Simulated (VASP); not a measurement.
A run of VASP 6.6.1:

Contents of INCAR:

```
SYSTEM = GaSn3
ALGO = Fast ; EDIFF = 1E-6
EDIFFG = -0.01 ; ENCUT = 600
GGA = PE ; IBRION = 2
ISIF = 3 ; ISMEAR = -1
LASPH = .TRUE. ; LCHARG = .FALSE.
LREAL = .FALSE. ; LWAVE = .FALSE.
NELM = 60 ; NSW = 60
PREC = Accurate ; SIGMA = 0.05
```

The input KPOINTS:

```
k-points
0
G
  6 6 6
  0 0 0
```

File POSCAR:

```
GaSn3
1.0
   -2.2724039500      2.2724039500      4.9107342500
    2.2724039500     -2.2724039500      4.9107342500
    2.2724039500      2.2724039500     -4.9107342500
Sn Ga
3 1
Direct
    0.5000000000      0.5000000000      0.0000000000
    0.2500000000      0.7500000000      0.5000000000
    0.7500000000      0.2500000000      0.5000000000
    0.0000000000      0.0000000000      0.0000000000
```

Potentials or basis: VASP PAW PBE potentials, release 64 (Sn_d, Ga_d).

Command:

```sh
$ cat potpaw_PBE.64/Sn_d/POTCAR potpaw_PBE.64/Ga_d/POTCAR > POTCAR
$ mpirun -np 1 vasp_std > vasp.out
```

Hardware: 1 thread of Intel(R) Xeon(R) Platinum 8375C CPU @ 2.90GHz (Ice Lake), with other jobs on the host.

**Question.** Estimate the wall time of this run.

**Answer.** Wall time 29 min on 1 thread of Intel(R) Xeon(R) Platinum 8375C CPU @ 2.90GHz (Ice Lake) (shared host), peak memory 0.41 GiB. Counts: scf iterations 76, k points 30, ion steps 8.
